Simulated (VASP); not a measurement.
# HfSi under strain, part 5 of 5

Aim: follow the pressure of HfSi through compression, expansion and shear. All runs use PBEsol. Left out of this account: at least 1 further run (self-consistent run: a reference on another mesh). The start is a cell from a database of measured crystal structures.

VASP 6.6.1; PBEsol; plane waves and PAW (Hf_pv, Si).

Still holding for the runs below: Spin-orbit coupling is off here; it can split and shift levels that hold much weight on Hf by tenths of an eV or more.

So far, pressure (GPa): step 2 (bands, cell as listed) -2.56; step 4 (cell volume +8.0 %) -12.5; step 5 (bands, sheared, principal strains -2.3, +0.4, +1.9 %) -2.26; step 6 (cell volume -4.0 %) 4.24; step 7 (cell volume -8.0 %) 12.6.

## Step 8: Bands, atoms displaced by up to 0.14 Å

In the first cell the atoms are moved off their sites at random; since the same shifts repeat in every cell, this is a frozen displacement of whole sublattices.

File INCAR:

```
SYSTEM = HfSi
PREC = Accurate
ENCUT = 400
EDIFF = 1E-06
NELM = 100
ISMEAR = -1
SIGMA = 0.05
LREAL = .FALSE.
ALGO = Normal
GGA = PS
NBANDS = 48
LASPH = .TRUE.
LORBIT = 11
LWAVE = .FALSE.
LCHARG = .FALSE.
KPAR = 8
```

File POSCAR:

```
HfSi
1.0
    6.8890000000      0.0000000000      0.0000000000
    0.0000000000      3.7720000000      0.0000000000
    0.0000000000      0.0000000000      5.2230000000
Hf Si
4 4
Direct
    0.1853630000      0.2467430000      0.1439270000
    0.3356620000      0.7568630000      0.6054380000
    0.6895630000      0.2480110000      0.3678970000
    0.8388110000      0.7453300000      0.8699390000
    0.0283920000      0.2548270000      0.6167900000
    0.4559850000      0.7497280000      0.1286680000
    0.5393380000      0.2733010000      0.8805720000
    0.9692640000      0.7623940000      0.3713390000
```

File KPOINTS:

```
Automatic mesh
0
Gamma
5 8 6
0 0 0
```

File KPOINTS_OPT:

```
Line mode
12
Line-mode
Reciprocal
  0.00000000   0.00000000   0.00000000 GAMMA
  0.00000000   0.50000000   0.00000000 X

  0.00000000   0.50000000   0.00000000 X
  0.00000000   0.50000000   0.50000000 S

  0.00000000   0.50000000   0.50000000 S
  0.00000000   0.00000000   0.50000000 Y

  0.00000000   0.00000000   0.50000000 Y
  0.00000000   0.00000000   0.00000000 GAMMA

  0.00000000   0.00000000   0.00000000 GAMMA
  0.50000000   0.00000000   0.00000000 Z

  0.50000000   0.00000000   0.00000000 Z
  0.50000000   0.50000000   0.00000000 U

  0.50000000   0.50000000   0.00000000 U
  0.50000000   0.50000000   0.50000000 R

  0.50000000   0.50000000   0.50000000 R
  0.50000000   0.00000000   0.50000000 T

  0.50000000   0.00000000   0.50000000 T
  0.50000000   0.00000000   0.00000000 Z

  0.00000000   0.00000000   0.50000000 Y
  0.50000000   0.00000000   0.50000000 T

  0.50000000   0.50000000   0.00000000 U
  0.00000000   0.50000000   0.00000000 X

  0.00000000   0.50000000   0.50000000 S
  0.50000000   0.50000000   0.50000000 R
```

Potentials, in the order of the species: Hf_pv and Si (PBE family, release 64).

On the command line:

```sh
$ mpirun -np 8 vasp_std
```

The log of the run:

```text
[... set-up lines as in an earlier step ...]
 entering main loop
       N       E                     dE             d eps       ncg     rms          rms(c)
DAV:   1     0.180799166818E+03    0.18080E+03   -0.23802E+04 11784   0.890E+02
DAV:   2    -0.633995365661E+02   -0.24420E+03   -0.23148E+03 13896   0.247E+02
DAV:   3    -0.747330511427E+02   -0.11334E+02   -0.11166E+02 15056   0.390E+01
DAV:   4    -0.748760164739E+02   -0.14297E+00   -0.14269E+00 14616   0.502E+00
DAV:   5    -0.748777882567E+02   -0.17718E-02   -0.17715E-02 14560   0.529E-01    0.922E+01
DAV:   6    -0.717386371274E+02    0.31392E+01   -0.62300E+00 14000   0.797E+00    0.571E+01
DAV:   7    -0.715679251221E+02    0.17071E+00   -0.33575E+00 14576   0.626E+00    0.839E+00
DAV:   8    -0.714374459636E+02    0.13048E+00   -0.48076E-01 13296   0.260E+00    0.197E+00
DAV:   9    -0.714337930631E+02    0.36529E-02   -0.94349E-02 14392   0.123E+00    0.758E-01
DAV:  10    -0.714322921175E+02    0.15009E-02   -0.12756E-02 14432   0.525E-01    0.270E-01
DAV:  11    -0.714322371763E+02    0.54941E-04   -0.15115E-03 14424   0.166E-01    0.120E-01
DAV:  12    -0.714322234408E+02    0.13735E-04   -0.16108E-04 14032   0.553E-02    0.476E-02
DAV:  13    -0.714322206379E+02    0.28030E-05   -0.19974E-05 14432   0.182E-02    0.138E-02
DAV:  14    -0.714322198320E+02    0.80589E-06   -0.22079E-06 10184   0.657E-03
   1 F= -.71432220E+02 E0= -.71421627E+02  d E =-.211854E-01
 Start KPOINTS_OPT (optional k-point list driver)
k-point batch [1-122\144]
       N       E                     dE             ncg
DAV:   1    -0.238458132550E+05   -0.14206E+06    11784
DAV:   2    -0.540909575223E+05   -0.30245E+05    13944
DAV:   3    -0.555425231657E+05   -0.14516E+04    15024
DAV:   4    -0.555628650521E+05   -0.20342E+02    14560
DAV:   5    -0.555631469038E+05   -0.28185E+00    14624
DAV:   6    -0.555631528986E+05   -0.59949E-02    14816
DAV:   7    -0.555631530367E+05   -0.13812E-03    14776
DAV:   8    -0.555631530403E+05   -0.35437E-05    11080
DAV:   9    -0.555631530406E+05   -0.27762E-06     9352
k-point batch [123-144\144]
       N       E                     dE             ncg
DAV:   1     0.898426984429E+05   -0.38972E+05     2136
DAV:   2     0.842142726213E+05   -0.56284E+04     2544
DAV:   3     0.839515429175E+05   -0.26273E+03     2712
DAV:   4     0.839482316490E+05   -0.33113E+01     2688
DAV:   5     0.839481912918E+05   -0.40357E-01     2600
DAV:   6     0.839481905518E+05   -0.73999E-03     2736
DAV:   7     0.839481905366E+05   -0.15190E-04     2608
DAV:   8     0.839481905363E+05   -0.35984E-06     2040
```

Run time: 70 s. Hardware: 8 MPI ranks of Intel Xeon Platinum 8488C (Sapphire Rapids), shared host; peak memory 5.9 GiB.

From OUTCAR (step 8):

```text
   NELECT =      56.0000    total number of electrons

 E-fermi :   7.4256

 k-point     1 :       0.0000    0.0000    0.0000
  band No.  band energies     occupation
    ...
     24       5.0056      2.00000
     25       6.6178      2.00000
     26       6.8725      1.99997
     27       7.2298      1.96095
     28       7.3905      1.33740
     29       7.5068      0.32922
     30       8.0062      0.00002
     31       8.1990      0.00000
     32       8.4990      0.00000
     33       8.8356      0.00000
    ...

  Total       -2.4422771      0.6302968      0.2845661     -0.2389292      0.4776501     -1.1658906
  in kB      -28.8308615      7.4405971      3.3592771     -2.8205379      5.6386163    -13.7632339
  external PRESSURE =      -6.0103291 kB  Pullay stress =       0.0000000 kB

 POSITION                                       TOTAL-FORCE (eV/Angst)
 -----------------------------------------------------------------------------------
      1.27697      0.93071      0.75173        -0.480311      0.371789     -1.592529
      2.31238      2.85489      3.16220        -0.479302      0.086370      1.263873
      4.75040      0.93550      1.92153        -1.087088      0.294543      0.164568
      5.77857      2.81138      4.54369        -0.898011      0.513717      0.798488
      0.19559      0.96121      3.22149         1.939429      0.081186      1.788370
      3.14128      2.82797      0.67203         0.717214      0.539874      0.501165
      3.71550      1.03089      4.59923         0.793947     -1.139028     -1.714678
      6.67726      2.87575      1.93950        -0.505878     -0.748453     -1.209256
 -----------------------------------------------------------------------------------
    total drift:                               -0.000042      0.000164     -0.000040

  FREE ENERGIE OF THE ION-ELECTRON SYSTEM (eV)
  ---------------------------------------------------
  free  energy   TOTEN  =       -71.4322198320 eV

  energy  without entropy=      -71.4110344700  energy(sigma->0) =      -71.42162715

[... 5 parts as in an earlier step ...]

[... 12 further parts left out ...]
```

Numbers from this step:

- SCF cycles: 14
- irreducible k-points: 122
- symmetry operations: 1
- free energy (TOTEN): -71.4322 eV
- energy at zero smearing: -71.4216 eV
- Fermi energy: 7.426 eV
- pressure: -0.6010 GPa

The electronic bands at the labelled points (eV, zero at the Fermi level; # counts the bands kept in this run):

```csv
point,#11,#12,#13,#14,#15,#16,#17,#18
Γ,-0.81,-0.55,-0.20,-0.04,0.08,0.58,0.77,1.07
0.45 of the way,-1.42,-1.19,-1.01,-0.83,0.46,1.46,1.64,1.90
X,-2.11,-1.83,-1.54,-1.44,1.95,2.04,2.29,2.81
0.45 of the way,-1.52,-1.38,-1.27,-1.14,1.05,1.26,1.91,2.12
S,-0.81,-0.60,-0.45,-0.38,-0.04,0.07,0.40,0.99
0.45 of the way,-1.61,-1.44,-0.17,0.16,0.37,0.82,1.32,1.54
Y,-1.39,-1.18,-0.12,0.01,0.64,0.73,0.79,1.03
0.55 of the way,-0.81,-0.43,-0.34,-0.26,0.02,0.45,0.64,1.34
Γ,-0.81,-0.55,-0.20,-0.04,0.08,0.58,0.77,1.07
0.55 of the way,-0.87,-0.78,-0.57,-0.23,0.01,0.65,0.73,1.02
Z,-0.89,-0.88,-0.77,-0.62,0.06,0.15,0.92,1.24
0.55 of the way,-1.79,-1.73,-1.08,-1.04,1.32,1.46,2.05,2.26
U,-1.91,-1.80,-1.77,-1.70,2.64,2.74,2.84,2.94
0.45 of the way,-1.81,-1.71,-1.65,-1.56,2.10,2.34,2.45,2.62
R,-1.70,-1.60,-1.44,-1.39,1.54,1.86,2.00,2.22
0.45 of the way,-1.71,-1.55,-0.94,-0.59,0.72,1.02,1.13,1.41
T,-1.67,-1.27,-0.59,-0.46,0.26,0.68,0.95,1.43
0.45 of the way,-1.47,-1.11,-0.56,-0.39,0.40,0.60,0.85,0.92
Z,-0.89,-0.88,-0.77,-0.62,0.06,0.15,0.92,1.24
jump to Y,-1.39,-1.18,-0.12,0.01,0.64,0.73,0.79,1.03
0.55 of the way,-1.59,-1.30,-0.42,-0.29,0.39,0.70,0.84,1.28
T,-1.67,-1.27,-0.59,-0.46,0.26,0.68,0.95,1.43
jump to U,-1.91,-1.80,-1.77,-1.70,2.64,2.74,2.84,2.94
0.55 of the way,-2.02,-1.80,-1.64,-1.55,2.22,2.34,2.47,2.75
X,-2.11,-1.83,-1.54,-1.44,1.95,2.04,2.29,2.81
jump to S,-0.81,-0.60,-0.45,-0.38,-0.04,0.07,0.40,0.99
```

Of the projections kept (Hf, Si), the largest for each band there, as a share of the weight inside these atoms' spheres; weight between the spheres isn't counted:

```csv
point,#11,#12,#13,#14,#15,#16,#17,#18
Γ,Hf 0.93,Hf 0.85,Hf 0.97,Hf 0.86,Hf 0.83,Hf 0.90,Hf 0.92,Hf 0.92
X,Hf 0.87,Hf 0.90,Hf 0.92,Hf 0.92,Hf 0.97,Hf 0.89,Hf 0.87,Hf 0.87
S,Hf 0.90,Hf 0.92,Hf 0.88,Hf 0.89,Hf 0.93,Hf 0.97,Hf 0.80,Hf 0.84
Y,Hf 0.77,Hf 0.75,Hf 0.84,Hf 0.87,Hf 0.93,Hf 0.72,Hf 0.67,Hf 0.91
Γ,Hf 0.93,Hf 0.85,Hf 0.97,Hf 0.86,Hf 0.83,Hf 0.90,Hf 0.92,Hf 0.92
Z,Hf 0.85,Hf 0.85,Hf 0.90,Hf 0.88,Hf 0.66,Hf 0.76,Hf 0.96,Hf 0.94
```

Force by atom:

```csv
atom,x (eV/Å),y (eV/Å),z (eV/Å),size
Hf1,-0.48,0.37,-1.59,1.70
Hf2,-0.48,0.09,1.26,1.35
Hf3,-1.09,0.29,0.16,1.14
Hf4,-0.90,0.51,0.80,1.31
Si5,1.94,0.08,1.79,2.64
Si6,0.72,0.54,0.50,1.03
Si7,0.79,-1.14,-1.71,2.21
Si8,-0.51,-0.75,-1.21,1.51
```

 The pressure is -0.60 GPa, and the symmetry operations fall from 8 to 1.

## Step 9: Side by side

| cell | mesh | pressure (GPa) | gap (eV) |
| --- | --- | --- | --- |
| cell as listed | 5×8×6 | -2.56 | none |
| volume times 1.04 | 5×8×6 | -8.05 | none |
| volume times 1.08 | 5×8×6 | -12.50 | none |
| sheared, principal strains -2.3, +0.4, +1.9 % | 5×8×6 | -2.26 | none |
| volume times 0.96 | 5×8×6 | 4.24 | none |
| volume times 0.92 | 5×8×6 | 12.63 | none |
| atoms displaced by up to 0.14 Å | 5×8×6 | -0.60 | none |

## Step 10: Outcome

```
pressure, cell as listed                                    : -2.56 GPa
pressure, volume times 1.04                                 : -8.05 GPa
pressure, volume times 1.08                                 : -12.5 GPa
pressure, sheared, principal strains -2.3, +0.4, +1.9 %     : -2.26 GPa
pressure, volume times 0.96                                 : 4.24 GPa
pressure, volume times 0.92                                 : 12.6 GPa
pressure, atoms displaced by up to 0.14 Å                   : -0.601 GPa
bulk modulus at the listed volume, shape and positions held : 154 GPa
```

What this shows: The slope of pressure against ln V at the listed volume gives a bulk modulus of 154 GPa at fixed shape and positions, above that of a cell free to relax. The atoms were not relaxed in the changed cells. Spin-orbit coupling is left out, and with elements this heavy it would split and shift bands near the Fermi level.

[Lines on the potential files, build, host, timing and source positions are cut from VASP's logs without a mark.]

[Logs are printed without paths, hosts, clocks, repeated set-up lines and the standing remarks that a program may print on its own settings, such as how far it seeks lower states.]

[Hosts, paths, dates, database ids (printed as entryN), source tags and the programs' standing remarks are cut or masked in the printed files.]

[A measured line is paired with the nearest computed mode of its activity, which favours agreement.]

[In band tables of VASP the shares of atoms and orbitals are scaled to a sum of 1 inside the atoms' spheres.]
